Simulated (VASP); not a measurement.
# MgS (R3m) in VASP: notebook

The runs below take MgS through single point, with r2SCAN.

Program: VASP 6.6.1. These are calculated values, not measurements. Logs are shortened: lines on timing, memory, paths and dates and some standing lists are left out, and cuts for length are marked.

### 1 Starting point

The structure is trigonal, space group R3m (No. 160). Conventional cell: a = 3.985 Å, b = 3.985 Å, c = 9.847 Å, α = 90.00°, β = 90.00°, γ = 120.00°. Around Mg (site symmetry 3m) lie 4 S at 2.45 Å. Around S (site symmetry 3m) lie 4 Mg at 2.45 Å.

The cell comes from a database or a generator and needn't be the stable form of this composition.

### 2 Single point, r2SCAN

The input, POSCAR:

```
MgS
1.0
    0.0163704951      2.8342989455      2.8342989455
    2.8342989455      0.0163704951      2.8342989455
    2.8342989455      2.8342989455      0.0163704951
Mg S
1 1
Direct
    0.0005381070      0.0005381070      0.0005381070
    0.2494618930      0.2494618930      0.2494618930
```

The input, INCAR.step1:

```
SYSTEM = MgS
PREC = Accurate
ENCUT = 520
ISMEAR = 0
SIGMA = 0.01
LREAL = .FALSE.
LASPH = .TRUE.
NELM = 80
NBANDS = 11
GGA = PE
ALGO = Normal
EDIFF = 1E-4
LWAVE = .TRUE.
LCHARG = .FALSE.
```

The input, INCAR.step2:

```
SYSTEM = MgS
PREC = Accurate
ENCUT = 520
EDIFF = 1E-6
ISMEAR = 0
SIGMA = 0.01
LREAL = .FALSE.
LASPH = .TRUE.
NELM = 80
ALGO = Normal
ISIF = 2
LWAVE = .FALSE.
LCHARG = .FALSE.
METAGGA = R2SCAN
LMIXTAU = .TRUE.
NBANDS = 11
ISTART = 1
```

The input, KPOINTS:

```
Automatic mesh
0
G
  6 6 6
  0 0 0
```

Potentials or basis: VASP PAW PBE potentials, release 64 (Mg, S).

Launch:

```bash
> cat potpaw_PBE.64/Mg/POTCAR potpaw_PBE.64/S/POTCAR > POTCAR
> cp INCAR.step1 INCAR
> mpirun -np 1 vasp_std > vasp.out
> cp INCAR.step2 INCAR
> mpirun -np 1 vasp_std > vasp.out
```

OUTCAR:

```text
SYSTEM = MgS
   PREC = Accurate
   ENCUT = 520
   EDIFF = 1E-6
   ISMEAR = 0
   LREAL = .FALSE.
   LASPH = .TRUE.
   NELM = 80
   ISIF = 2
   METAGGA = R2SCAN
   ISTART = 1

 ion  position               nearest neighbor table
   1  0.001  0.001  0.001-   2 2.45   2 2.45   2 2.45   2 2.45
   2  0.249  0.249  0.249-   1 2.45   1 2.45   1 2.45   1 2.45

  LATTYP: Found a trigonal (rhomboedric) cell.
 ALAT       =     4.0083374381
 COS(alpha) =     0.5057674170

  Lattice vectors:

 A1 = (   0.0163704951,   2.8342989455,   2.8342989455)
 A2 = (   2.8342989455,   0.0163704951,   2.8342989455)
 A3 = (   2.8342989455,   2.8342989455,   0.0163704951)

Analysis of symmetry for initial positions (statically):
=====================================================================
 Subroutine PRICEL returns:
 Original cell was already a primitive cell.

 Routine SETGRP: Setting up the symmetry group for a
 trigonal (rhombohedral) supercell.

 Subroutine GETGRP returns: Found  6 space group operations
 (whereof  6 operations were pure point group operations)
 out of a pool of 12 trial point group operations.

The static configuration has the point symmetry C_3v.

Analysis of symmetry for dynamics (positions and initial velocities):
=====================================================================
 Subroutine PRICEL returns:
 Original cell was already a primitive cell.

 Routine SETGRP: Setting up the symmetry group for a
 trigonal (rhombohedral) supercell.

 Subroutine GETGRP returns: Found  6 space group operations
 (whereof  6 operations were pure point group operations)
 out of a pool of 12 trial point group operations.

The dynamic configuration has the point symmetry C_3v.

 Subroutine INISYM returns: Found  6 space group operations
 (whereof  6 operations are pure point group operations),
 and found     1 'primitive' translations

----------------------------------------------------------------------------------------

                                     Primitive cell

  volume of cell :      45.1427

  direct lattice vectors                    reciprocal lattice vectors
     0.016370495  2.834298946  2.834298946    -0.177946252  0.176924363  0.176924363
     2.834298946  0.016370495  2.834298946     0.176924363 -0.177946252  0.176924363
     2.834298946  2.834298946  0.016370495     0.176924363  0.176924363 -0.177946252

  length of vectors
     4.008337438  4.008337438  4.008337438     0.307033107  0.307033107  0.307033107

  position of ions in fractional coordinates (direct lattice)
     0.000538107  0.000538107  0.000538107
     0.249461893  0.249461893  0.249461893

  ion indices of the primitive-cell ions
   primitive index   ion index
                 1           1
                 2           2

----------------------------------------------------------------------------------------

 KPOINTS: Automatic mesh

Automatic generation of k-mesh.
 Grid dimensions read from file:
 generate k-points for:    6    6    6

 Generating k-lattice:

  Cartesian coordinates                     Fractional coordinates (reciprocal lattice)
    -0.029657709  0.029487394  0.029487394     0.166666667 -0.000000000 -0.000000000
     0.029487394 -0.029657709  0.029487394    -0.000000000  0.166666667 -0.000000000
     0.029487394  0.029487394 -0.029657709    -0.000000000 -0.000000000  0.166666667

  Length of vectors
     0.051172184  0.051172184  0.051172184

  Shift w.r.t. Gamma in fractional coordinates (k-lattice)
     0.000000000  0.000000000  0.000000000

 Subroutine IBZKPT returns following result:
 ===========================================

 Found     32 irreducible k-points:

 Following reciprocal coordinates:
            Coordinates               Weight
  0.000000  0.000000  0.000000      1.000000
  0.166667  0.000000 -0.000000      6.000000
  0.333333  0.000000 -0.000000      6.000000
  0.500000  0.000000 -0.000000      3.000000
  0.166667  0.166667  0.000000      6.000000
  0.333333  0.166667 -0.000000     12.000000
[... 16 lines left out ...]
  0.500000  0.500000  0.166667      6.000000
 -0.333333  0.500000  0.166667     12.000000
 [... further k-points ...]
   k-points           NKPTS =     32   k-points in BZ     NKDIM =     32   number of bands    NBANDS=     11
   number of dos      NEDOS =    301   number of ions     NIONS =      2
   total plane-waves  NPLWV =  27000
   dimension x,y,z NGX =    30 NGY =   30 NGZ =   30
   dimension x,y,z NGXF=    60 NGYF=   60 NGZF=   60
   ions per type =               1   1
   NGX,Y,Z   is equivalent  to a cutoff of  12.44, 12.44, 12.44 a.u.
   NGXF,Y,Z  is equivalent  to a cutoff of  24.89, 24.89, 24.89 a.u.
 SYSTEM =  MgS
   PREC   = accura    normal or accurate (medium, high low for compatibility)
   ISTART =      1    job   : 0-new  1-cont  2-samecut
   ICHARG =      0    charge: 1-file 2-atom 10-const
   ISPIN  =      1    spin polarized calculation?
   LNONCOLLINEAR =      F non collinear calculations
   LSORBIT =      F    spin-orbit coupling
   LASPH  =      T    aspherical Exc in radial PAW
   ENCUT  =  520.0 eV  38.22 Ry    6.18 a.u.   7.45  7.45  7.45*2*pi/ulx,y,z
   NELM   =     80;   NELMIN=  2; NELMDL=  0     # of ELM steps
   EDIFF  = 0.1E-05   stopping-criterion for ELM
   LREAL  =      F    real-space projection
   EDIFFG = 0.1E-04   stopping-criterion for IOM
   NSW    =      0    number of steps for IOM
   IBRION =     -1    ionic relax: 0-MD 1-quasi-New 2-CG
   NFREE  =      0    steps in history (QN), initial steepest desc. (CG)
   ISIF   =      2    stress and relaxation
   ISYM   =      2    0-nonsym 1-usesym 2-fastsym
   POTIM  = 0.5000    time-step for ionic-motion
   TEBEG  =    0.0;   TEEND  =   0.0 temperature during run
   PSTRESS=    0.0 pullay stress
   NELECT =       8.0000    total number of electrons
   NUPDOWN=      -1.0000    fix difference up-down
   EMIN   =  10.00;   EMAX   =-10.00  energy-range for DOS
   EFERMI =   0.00;   METHOD = LEGACY
   ISMEAR =     0;   SIGMA  =   0.01  broadening in eV -4-tet -1-fermi 0-gaus
   EFERMI_NEDOS =   21; number of points for ismear=-14 and -15
   IALGO  =     38    algorithm
   IMIX   =      4    mixing-type and parameters
     AMIX     =   0.40;   BMIX     =  1.00
     AMIX_MAG =   1.60;   BMIX_MAG =  1.00
  volume/ion in A,a.u.               =      22.57       152.32
  Fermi-wavevector in a.u.,A,eV,Ry     =   0.919550  1.737698 11.504716  0.845573
  Thomas-Fermi vector in A             =   2.044757
   LORBIT       =      0    0 simple, 1 ext, 2 COOP (PROOUT), +10 PAW based schemes
   METAGGA = R2SCAN    functional components
   LHFCALC =     F    Hartree Fock is set to
   AEXX    =    0.0000 exact exchange contribution
   IVDW    =     0    specifies the selected vdW correction
   LEPSILON=     F    determine dielectric tensor
   LRPA    =     F    only Hartree local field effects (RPA)
 non-spin polarized calculation
 Gauss-broadening in eV      SIGMA  =   0.01
  energy-cutoff  :      520.00
  volume of cell :       45.14
 maximum number of plane-waves:      1243
 NGX is ok and might be reduce to    30
   NGX = 15   NGY = 15   NGZ = 15

 number of electron       8.0000001 magnetization

 Free energy of the ion-electron system (eV)
  ---------------------------------------------------
  ext. energy  EPLUGINS =         0.00000000
  ---------------------------------------------------
  free energy    TOTEN  =       -15.44997072 eV

  energy without entropy =      -15.44997072  energy(sigma->0) =      -15.44997072

 E-fermi :   0.9023     XC(G=0):  -8.7964

 val. band max:        0.8191624740   @ k =   0.0000   0.0000   0.0000
 cond. band min:       4.9560882439   @ k =   0.0000   0.0000   0.0000
 fundamental gap:      4.1369257699
 Fermi energy:         0.9023054692

 k-point     1 :       0.0000    0.0000    0.0000
  band No.  band energies     occupation
      1     -10.9549      2.00000
      2       0.7658      2.00000
      3       0.8192      2.00000
      4       0.8192      2.00000
      5       4.9561      0.00000
      6       9.3307      0.00000
      7       9.4480      0.00000
      8       9.4480      0.00000
      9      12.2674      0.00000
     10      12.2674      0.00000
     11      15.5420      0.00000

 k-point     2 :       0.1667    0.0000   -0.0000
  band No.  band energies     occupation
      1     -10.7972      2.00000
      2      -0.2374      2.00000
      3       0.6823      2.00000
      4       0.7250      2.00000
      5       5.9379      0.00000
      6       9.1967      0.00000
      7       9.6108      0.00000
      8       9.7031      0.00000
      9      11.6479      0.00000
     10      11.6903      0.00000
     11      14.3863      0.00000

 k-point     3 :       0.3333    0.0000   -0.0000
  band No.  band energies     occupation
      1     -10.4456      2.00000
      2      -1.7276      2.00000
      3       0.5192      2.00000
      4       0.5530      2.00000
      5       6.6255      0.00000
      6       9.2859      0.00000
      7       9.3495      0.00000
      8       9.6887      0.00000
      9      12.6652      0.00000
     10      12.7742      0.00000
     11      13.7561      0.00000

 k-point     4 :       0.5000    0.0000   -0.0000
  band No.  band energies     occupation
      1     -10.2461      2.00000
      2      -2.3595      2.00000
      3       0.4444      2.00000
      4       0.4741      2.00000
      5       6.5971      0.00000
      6       8.9723      0.00000
      7       9.0351      0.00000
      8      10.0958      0.00000
      9      14.6436      0.00000
     10      14.6772      0.00000
     11      14.7698      0.00000
[... 239 lines left out ...]
 k-point    22 :      -0.1667    0.3333    0.1667
  band No.  band energies     occupation
      1     -10.2065      2.00000
      2      -1.6483      2.00000
      3      -0.5228      2.00000
      4       0.0915      2.00000
      5       6.9865      0.00000
      6       8.5794      0.00000
      7       8.9524      0.00000
      8      11.3310      0.00000
      9      12.2584      0.00000
     10      15.3620      0.00000
     11      16.0696      0.00000

 k-point    23 :       0.5000    0.5000    0.1667
  band No.  band energies     occupation
      1     -10.0881      2.00000
      2      -1.8229      2.00000
      3      -0.6097      2.00000
      4      -0.0690      2.00000
      5       5.8735      0.00000
      6       7.8250      0.00000
      7      11.1647      0.00000
      8      12.0109      0.00000
      9      13.4957      0.00000
     10      15.0698      0.00000
     11      16.1296      0.00000

 k-point    24 :      -0.3333    0.5000    0.1667
  band No.  band energies     occupation
      1     -10.0157      2.00000
      2      -1.7129      2.00000
      3      -0.7827      2.00000
      4      -0.4732      2.00000
      5       6.2335      0.00000
      6       8.3083      0.00000
      7      10.9090      0.00000
      8      11.0264      0.00000
      9      14.3743      0.00000
     10      15.4454      0.00000
     11      15.6489      0.00000

 [... further k-points ...]
[... 5 lines left out ...]
  --------------------------------------------------------------------------------------
  -------------------------------------------------------------------------------------
  Total        0.0076181      0.0076181      0.0076181     -0.0535588     -0.0535588     -0.0535588
  in kB        0.2703757      0.2703757      0.2703757     -1.9008747     -1.9008747     -1.9008747
  external PRESSURE =       0.2703757 kB  Pullay stress =       0.0000000 kB

 VOLUME and BASIS-vectors are now :
 -----------------------------------------------------------------------------
  energy-cutoff  :      520.00
  volume of cell :       45.14
      direct lattice vectors                 reciprocal lattice vectors
     0.016370495  2.834298946  2.834298946    -0.177946252  0.176924363  0.176924363
     2.834298946  0.016370495  2.834298946     0.176924363 -0.177946252  0.176924363
     2.834298946  2.834298946  0.016370495     0.176924363  0.176924363 -0.177946252

 POSITION                                       TOTAL-FORCE (eV/Angst)
 -----------------------------------------------------------------------------------
      0.00306      0.00306      0.00306        -0.000196     -0.000196     -0.000196
      1.41818      1.41818      1.41818         0.000196      0.000196      0.000196
 -----------------------------------------------------------------------------------
    total drift:                               -0.000468     -0.000468     -0.000468

  FREE ENERGIE OF THE ION-ELECTRON SYSTEM (eV)
  ---------------------------------------------------
  free  energy   TOTEN  =       -15.4499707231 eV

  energy  without entropy=      -15.4499707231  energy(sigma->0) =      -15.44997072
```

It took 90 s on 1 thread of AMD EPYC 7R43 (Zen 3), shared host; peak memory 0.14 GiB.

Results:

```yaml
Free_energy: -15.4500 eV
Pressure: 0.0 GPa
Band_gap_on_the_k_mesh: 4.14 eV, direct
```

Stress tensor (GPa, compression positive):
```
 0.03 -0.19 -0.19
-0.19  0.03 -0.19
-0.19 -0.19  0.03
```

Levels at points of the mesh, in eV from the valence-band top:
```csv
k point,band 1,band 2,band 3,band 4,band 5,band 6,band 7,band 8
"(0.00, 0.00, 0.00)",-11.77,-0.05,0.00,0.00,4.14,8.51,8.63,8.63
"(0.50, 0.00, 0.00)",-11.07,-3.18,-0.37,-0.35,5.78,8.15,8.22,9.28
"(0.50, 0.50, 0.00)",-10.84,-2.85,-1.10,-1.05,4.30,6.25,12.16,13.29
"(0.50, 0.50, 0.50)",-11.08,-3.20,-0.32,-0.32,5.83,8.25,8.25,9.27
```

Caveat: the PAW data sets were made with another functional, which shifts forces and pressure a little.

### 3 Single point, r2SCAN

This run uses another cell than the first one, of 22.43 Å³/atom, 0.994 times its volume.

The input, POSCAR:

```
MgS
1.0
    0.0327409901      2.8365089961      2.8365089961
    2.8365089961      0.0327409901      2.8365089961
    2.8365089961      2.8365089961      0.0327409901
Mg S
1 1
Direct
    0.0010760893      0.0010760893      0.0010760893
    0.2489239107      0.2489239107      0.2489239107
```

The input, INCAR.step1:

```
PREC = Accurate ; ENCUT = 520
ISMEAR = 0 ; SIGMA = 0.01
LREAL = False ; LASPH = True
NELM = 80 ; NBANDS = 11
GGA = PE ; ALGO = Normal
EDIFF = 1E-4 ; LWAVE = True
LCHARG = False
```

The input, INCAR.step2:

```
PREC = Accurate ; ENCUT = 520
EDIFF = 1E-6 ; ISMEAR = 0
SIGMA = 0.01 ; LREAL = False
LASPH = True ; NELM = 80
ALGO = Normal ; ISIF = 2
LWAVE = False ; LCHARG = False
METAGGA = R2SCAN ; LMIXTAU = True
NBANDS = 11 ; ISTART = 1
```

The input, KPOINTS:

```
Automatic mesh
0
Gamma
  6 6 6
```

Potentials or basis: VASP PAW PBE potentials, release 64 (Mg, S).

Launch:

```bash
> cat potpaw_PBE.64/Mg/POTCAR potpaw_PBE.64/S/POTCAR > POTCAR
> cp INCAR.step1 INCAR
> mpirun -np 1 vasp_std > vasp.out
> cp INCAR.step2 INCAR
> mpirun -np 1 vasp_std > vasp.out
```

It took 95 s on 1 thread of AMD EPYC 7R43 (Zen 3), shared host; peak memory 0.14 GiB.

It converged, with:

- Free energy: -15.4481 eV
- Pressure: 0.4 GPa
- Band gap on the k mesh: 4.15 eV, direct

Stress tensor (GPa, compression positive):
```
 0.42 -0.38 -0.38
-0.38  0.42 -0.38
-0.38 -0.38  0.42
```

Levels at points of the mesh, in eV from the valence-band top:
| k point | band 1 | band 2 | band 3 | band 4 | band 5 | band 6 | band 7 | band 8 |
| --- | --- | --- | --- | --- | --- | --- | --- | --- |
| (0.00, 0.00, 0.00) | -11.81 | -0.11 | 0.00 | 0.00 | 4.15 | 8.43 | 8.67 | 8.67 |
| (0.50, 0.00, 0.00) | -11.09 | -3.21 | -0.42 | -0.36 | 5.77 | 8.10 | 8.22 | 9.29 |
| (0.50, 0.50, 0.00) | -10.87 | -2.89 | -1.15 | -1.05 | 4.27 | 6.24 | 12.20 | 13.33 |
| (0.50, 0.50, 0.50) | -11.13 | -3.26 | -0.31 | -0.31 | 5.88 | 8.29 | 8.29 | 9.27 |

Caveat: the PAW data sets were made with another functional, which shifts forces and pressure a little. A k mesh can miss the band edges.

(Continued in part 2 of 2.)
